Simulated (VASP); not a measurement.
# TePb (Fm-3m) in VASP: single point with PBE

Aim: the single point of TePb with PBE.

Program: VASP 6.6.1. These are calculated values, not measurements. Logs are shortened: lines on timing, memory, paths and dates and some standing lists are left out, and cuts for length are marked.

### 1 The cell of the first run

The structure is cubic, space group Fm-3m (No. 225). The conventional cell has a = 6.343 Å, b = 6.343 Å, c = 6.343 Å, α = 90.00°, β = 90.00°, γ = 90.00°. Te (site symmetry m-3m) has 6 Pb at 3.17 Å within 4.2 Å. Pb (site symmetry m-3m) has 6 Te at 3.17 Å within 4.2 Å.

### 2 Single point, PBE (31.90 Å³/atom)

INCAR reads:

```
  PREC = Accurate
  ENCUT = 520
  EDIFF = 1E-6
  ISMEAR = 0
  SIGMA = 0.02
  LREAL = F
  LASPH = T
  NELM = 100
  ALGO = Normal
  ISIF = 2
  LWAVE = F
  LCHARG = T
  GGA = PE
  LELF = T
  LVHAR = T
  NBANDS = 17
```

KPOINTS reads:

```
regular mesh
0
Gamma
  16 16 16
```

POSCAR reads:

```
TePb
1.0
    0.0000000000      3.1713524617      3.1713524617
    3.1713524617      0.0000000000      3.1713524617
    3.1713524617      3.1713524617      0.0000000000
Te Pb
1 1
Direct
    0.5000000000      0.5000000000      0.5000000000
    0.0000000000      0.0000000000      0.0000000000
```

Potentials or basis: VASP PAW PBE potentials, release 64 (Te, Pb_d).

On the command line:

```
$ cat potpaw_PBE.64/Te/POTCAR potpaw_PBE.64/Pb_d/POTCAR > POTCAR
$ mpirun -np 1 vasp_std > vasp.out
```

OUTCAR:

```text
PREC = Accurate
   ENCUT = 520
   EDIFF = 1E-6
   ISMEAR = 0
   LREAL = F
   LASPH = T
   NELM = 100
   ISIF = 2
   GGA = PE

 ion  position               nearest neighbor table
   1  0.500  0.500  0.500-   2 3.17   2 3.17   2 3.17   2 3.17   2 3.17   2 3.17
   2  0.000  0.000  0.000-   1 3.17   1 3.17   1 3.17   1 3.17   1 3.17   1 3.17

  LATTYP: Found a face centered cubic cell.
 ALAT       =     6.3427049234

  Lattice vectors:

 A1 = (   0.0000000000,   3.1713524617,   3.1713524617)
 A2 = (   3.1713524617,   0.0000000000,   3.1713524617)
 A3 = (   3.1713524617,   3.1713524617,   0.0000000000)

Analysis of symmetry for initial positions (statically):
=====================================================================
 Subroutine PRICEL returns:
 Original cell was already a primitive cell.

 Routine SETGRP: Setting up the symmetry group for a
 face centered cubic supercell.

 Subroutine GETGRP returns: Found 48 space group operations
 (whereof 48 operations were pure point group operations)
 out of a pool of 48 trial point group operations.

The static configuration has the point symmetry O_h .

Analysis of symmetry for dynamics (positions and initial velocities):
=====================================================================
 Subroutine PRICEL returns:
 Original cell was already a primitive cell.

 Routine SETGRP: Setting up the symmetry group for a
 face centered cubic supercell.

 Subroutine GETGRP returns: Found 48 space group operations
 (whereof 48 operations were pure point group operations)
 out of a pool of 48 trial point group operations.

The dynamic configuration has the point symmetry O_h .

 Subroutine INISYM returns: Found 48 space group operations
 (whereof 48 operations are pure point group operations),
 and found     1 'primitive' translations

----------------------------------------------------------------------------------------

                                     Primitive cell

  volume of cell :      63.7916

  direct lattice vectors                    reciprocal lattice vectors
     0.000000000  3.171352462  3.171352462    -0.157661441  0.157661441  0.157661441
     3.171352462  0.000000000  3.171352462     0.157661441 -0.157661441  0.157661441
     3.171352462  3.171352462  0.000000000     0.157661441  0.157661441 -0.157661441

  length of vectors
     4.484969662  4.484969662  4.484969662     0.273077627  0.273077627  0.273077627

  position of ions in fractional coordinates (direct lattice)
     0.500000000  0.500000000  0.500000000
     0.000000000  0.000000000  0.000000000

  ion indices of the primitive-cell ions
   primitive index   ion index
                 1           1
                 2           2

----------------------------------------------------------------------------------------

 KPOINTS: regular mesh

Automatic generation of k-mesh.
 Grid dimensions read from file:
 generate k-points for:   16   16   16

 Generating k-lattice:

  Cartesian coordinates                     Fractional coordinates (reciprocal lattice)
    -0.009853840  0.009853840  0.009853840     0.062500000  0.000000000  0.000000000
     0.009853840 -0.009853840  0.009853840     0.000000000  0.062500000  0.000000000
     0.009853840  0.009853840 -0.009853840     0.000000000  0.000000000  0.062500000

  Length of vectors
     0.017067352  0.017067352  0.017067352

  Shift w.r.t. Gamma in fractional coordinates (k-lattice)
     0.000000000  0.000000000  0.000000000

 Subroutine IBZKPT returns following result:
 ===========================================

 Found    145 irreducible k-points:

 Following reciprocal coordinates:
            Coordinates               Weight
  0.000000  0.000000  0.000000      1.000000
  0.062500  0.000000  0.000000      8.000000
  0.125000  0.000000  0.000000      8.000000
  0.187500  0.000000  0.000000      8.000000
  0.250000  0.000000  0.000000      8.000000
  0.312500  0.000000  0.000000      8.000000
[... 16 lines left out ...]
 -0.125000  0.062500  0.000000     24.000000
 -0.062500  0.062500  0.000000     12.000000
 [... further k-points ...]
   k-points           NKPTS =    145   k-points in BZ     NKDIM =    145   number of bands    NBANDS=     17
   number of dos      NEDOS =    301   number of ions     NIONS =      2
   total plane-waves  NPLWV =  46656
   dimension x,y,z NGX =    36 NGY =   36 NGZ =   36
   dimension x,y,z NGXF=    72 NGYF=   72 NGZF=   72
   ions per type =               1   1
   NGX,Y,Z   is equivalent  to a cutoff of  13.34, 13.34, 13.34 a.u.
   NGXF,Y,Z  is equivalent  to a cutoff of  26.69, 26.69, 26.69 a.u.
 SYSTEM =  unknown system
   PREC   = accura    normal or accurate (medium, high low for compatibility)
   ISTART =      0    job   : 0-new  1-cont  2-samecut
   ICHARG =      2    charge: 1-file 2-atom 10-const
   ISPIN  =      1    spin polarized calculation?
   LNONCOLLINEAR =      F non collinear calculations
   LSORBIT =      F    spin-orbit coupling
   LASPH  =      T    aspherical Exc in radial PAW
   ENCUT  =  520.0 eV  38.22 Ry    6.18 a.u.   8.34  8.34  8.34*2*pi/ulx,y,z
   NELM   =    100;   NELMIN=  2; NELMDL= -5     # of ELM steps
   EDIFF  = 0.1E-05   stopping-criterion for ELM
   LREAL  =      F    real-space projection
   EDIFFG = 0.1E-04   stopping-criterion for IOM
   NSW    =      0    number of steps for IOM
   IBRION =     -1    ionic relax: 0-MD 1-quasi-New 2-CG
   NFREE  =      0    steps in history (QN), initial steepest desc. (CG)
   ISIF   =      2    stress and relaxation
   ISYM   =      2    0-nonsym 1-usesym 2-fastsym
   POTIM  = 0.5000    time-step for ionic-motion
   TEBEG  =    0.0;   TEEND  =   0.0 temperature during run
   PSTRESS=    0.0 pullay stress
   NELECT =      20.0000    total number of electrons
   NUPDOWN=      -1.0000    fix difference up-down
   EMIN   =  10.00;   EMAX   =-10.00  energy-range for DOS
   EFERMI =   0.00;   METHOD = LEGACY
   ISMEAR =     0;   SIGMA  =   0.02  broadening in eV -4-tet -1-fermi 0-gaus
   EFERMI_NEDOS =   21; number of points for ismear=-14 and -15
   IALGO  =     38    algorithm
   IMIX   =      4    mixing-type and parameters
     AMIX     =   0.40;   BMIX     =  1.00
     AMIX_MAG =   1.60;   BMIX_MAG =  1.00
  volume/ion in A,a.u.               =      31.90       215.24
  Fermi-wavevector in a.u.,A,eV,Ry     =   1.112151  2.101660 16.828764  1.236879
  Thomas-Fermi vector in A             =   2.248722
   LORBIT       =      0    0 simple, 1 ext, 2 COOP (PROOUT), +10 PAW based schemes
   GGA     = PE    functional components
   LHFCALC =     F    Hartree Fock is set to
   AEXX    =    0.0000 exact exchange contribution
   IVDW    =     0    specifies the selected vdW correction
   LEPSILON=     F    determine dielectric tensor
   LRPA    =     F    only Hartree local field effects (RPA)
 non-spin polarized calculation
 Gauss-broadening in eV      SIGMA  =   0.02
  energy-cutoff  :      520.00
  volume of cell :       63.79
 maximum number of plane-waves:      1759
 NGX is ok and might be reduce to    36
   NGX = 17   NGY = 17   NGZ = 17

 number of electron      19.9999999 magnetization

 Free energy of the ion-electron system (eV)
  ---------------------------------------------------
  ext. energy  EPLUGINS =         0.00000000
  ---------------------------------------------------
  free energy    TOTEN  =        -7.41994019 eV

  energy without entropy =       -7.41994019  energy(sigma->0) =       -7.41994019

 E-fermi :   6.5570     XC(G=0):  -9.5544

 val. band max:        6.3908900594   @ k =   0.5000   0.0000   0.0000
 cond. band min:       6.9964649175   @ k =   0.5000   0.0000   0.0000
 fundamental gap:      0.6055748581
 Fermi energy:         6.5570186446

 k-point     1 :       0.0000    0.0000    0.0000
  band No.  band energies     occupation
      1     -10.4530      2.00000
      2     -10.4530      2.00000
      3     -10.4392      2.00000
      4     -10.4392      2.00000
      5     -10.4392      2.00000
      6      -6.1324      2.00000
[... 9 lines left out ...]
     16      12.0313      0.00000
     17      13.5206      0.00000

 k-point     2 :       0.0625    0.0000    0.0000
  band No.  band energies     occupation
      1     -10.4536      2.00000
      2     -10.4536      2.00000
      3     -10.4391      2.00000
      4     -10.4386      2.00000
      5     -10.4386      2.00000
      6      -6.0960      2.00000
[... 9 lines left out ...]
     16      12.1135      0.00000
     17      13.8749      0.00000

 k-point     3 :       0.1250    0.0000    0.0000
  band No.  band energies     occupation
      1     -10.4554      2.00000
      2     -10.4554      2.00000
      3     -10.4388      2.00000
      4     -10.4365      2.00000
      5     -10.4365      2.00000
      6      -5.9875      2.00000
[... 9 lines left out ...]
     16      12.3398      0.00000
     17      14.6848      0.00000

 k-point     4 :       0.1875    0.0000    0.0000
  band No.  band energies     occupation
      1     -10.4585      2.00000
      2     -10.4585      2.00000
      3     -10.4384      2.00000
      4     -10.4332      2.00000
      5     -10.4332      2.00000
      6      -5.8098      2.00000
[... 9 lines left out ...]
     16      12.6930      0.00000
     17      15.7019      0.00000
[... 343 lines left out ...]
      1     -10.4620      2.00000
      2     -10.4585      2.00000
      3     -10.4383      2.00000
      4     -10.4327      2.00000
      5     -10.4300      2.00000
      6      -5.7047      2.00000
[... 9 lines left out ...]
     16      13.3865      0.00000
     17      15.4779      0.00000

 k-point    23 :      -0.1250    0.0625    0.0000
  band No.  band energies     occupation
      1     -10.4585      2.00000
      2     -10.4553      2.00000
      3     -10.4389      2.00000
      4     -10.4359      2.00000
      5     -10.4338      2.00000
      6      -5.9039      2.00000
[... 9 lines left out ...]
     16      12.8813      0.00000
     17      14.7375      0.00000

 k-point    24 :      -0.0625    0.0625    0.0000
  band No.  band energies     occupation
      1     -10.4556      2.00000
      2     -10.4536      2.00000
      3     -10.4392      2.00000
      4     -10.4379      2.00000
      5     -10.4368      2.00000
      6      -6.0355      2.00000
[... 9 lines left out ...]
     16      12.4576      0.00000
     17      14.3503      0.00000

 [... further k-points ...]
[... 5 lines left out ...]
  --------------------------------------------------------------------------------------
  -------------------------------------------------------------------------------------
  Total        2.0232826      2.0232826      2.0232826     -0.0000000     -0.0000000     -0.0000000
  in kB       50.8163643     50.8163643     50.8163643     -0.0000000     -0.0000000     -0.0000000
  external PRESSURE =      50.8163643 kB  Pullay stress =       0.0000000 kB

 VOLUME and BASIS-vectors are now :
 -----------------------------------------------------------------------------
  energy-cutoff  :      520.00
  volume of cell :       63.79
      direct lattice vectors                 reciprocal lattice vectors
     0.000000000  3.171352462  3.171352462    -0.157661441  0.157661441  0.157661441
     3.171352462  0.000000000  3.171352462     0.157661441 -0.157661441  0.157661441
     3.171352462  3.171352462  0.000000000     0.157661441  0.157661441 -0.157661441

 POSITION                                       TOTAL-FORCE (eV/Angst)
 -----------------------------------------------------------------------------------
      3.17135      3.17135      3.17135         0.000000      0.000000      0.000000
      0.00000      0.00000      0.00000         0.000000      0.000000     -0.000000
 -----------------------------------------------------------------------------------
    total drift:                               -0.000000      0.000000      0.000000

  FREE ENERGIE OF THE ION-ELECTRON SYSTEM (eV)
  ---------------------------------------------------
  free  energy   TOTEN  =        -7.4199401911 eV

  energy  without entropy=       -7.4199401911  energy(sigma->0) =       -7.41994019
```

Wall time 2.1 min (1 thread of Intel Xeon Platinum 8488C (Sapphire Rapids), shared host); peak memory 0.31 GiB.

Results:

```yaml
Free_energy: -7.4199 eV
Pressure: 5.1 GPa
Band_gap_on_the_k_mesh: 0.61 eV
```

Caveat: the cell stands under pressure; spin-orbit coupling is left out, which moves the levels of the heavy elements.
